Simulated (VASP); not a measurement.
Wanted: the native input for a VASP 6.6.1 run.

| Quantity | Value |
| --- | --- |
| Task | single point |
| Functional | PBE |
| Potentials or basis | VASP PAW PBE potentials, release 64 (Sr_sv, Mg) |
| Cutoff | 520 eV |
| k mesh | 15 × 15 × 4 |
| Occupations | gaussian, width 0.1 eV |
| Spin | no spin polarisation |
| Dipole correction | no |
| Further INCAR settings | ALGO = Fast; EDIFF = 1e-06; NBANDS = 16 |

The structure of SrMg3 lies in POSCAR:

```
SrMg3
1.0
    3.3812189129      0.0000000000      0.0000000000
   -1.6906094565      2.9282214744      0.0000000000
    0.0000000000      0.0000000000     11.3524044657
Sr Mg
1 3
Direct
    0.6666666700      0.3333333300      0.5000000000
    0.6666666700      0.3333333300      0.0000000000
    0.0000000000      0.0000000000      0.2087937438
    0.0000000000      0.0000000000      0.7912062562
```

The cell comes from a database or a generator and needn't be the stable form of this composition.

The cell isn't the ideal one: strained and moved within the space group.

The input as run:

INCAR

```
SYSTEM = SrMg3
  PREC = Accurate
  ENCUT = 520
  EDIFF = 1E-6
  ISMEAR = 0
  SIGMA = 0.1
  LREAL = .FALSE.
  LASPH = .TRUE.
  NELM = 100
  ALGO = Fast
  ISIF = 2
  LWAVE = .FALSE.
  LCHARG = .TRUE.
  GGA = PE
  LELF = .TRUE.
  LVHAR = .TRUE.
  NBANDS = 16
```

KPOINTS

```
Automatic mesh
0
G
  15 15 4
  0 0 0
```

Potentials or basis: VASP PAW PBE potentials, release 64 (Sr_sv, Mg).

The run is started by

```bash
$ cat potpaw_PBE.64/Sr_sv/POTCAR potpaw_PBE.64/Mg/POTCAR > POTCAR
$ mpirun -np 1 vasp_std > vasp.out
```

It gave:

The pressure is 1.6 GPa and the largest force is 0.535 eV/Å. The band gap on the k mesh is none (metal or under the smearing width).

Run time: 2.4 min on 1 thread of Intel(R) Xeon(R) 6975P-C (Granite Rapids), on a shared host, peak memory 0.34 GiB.
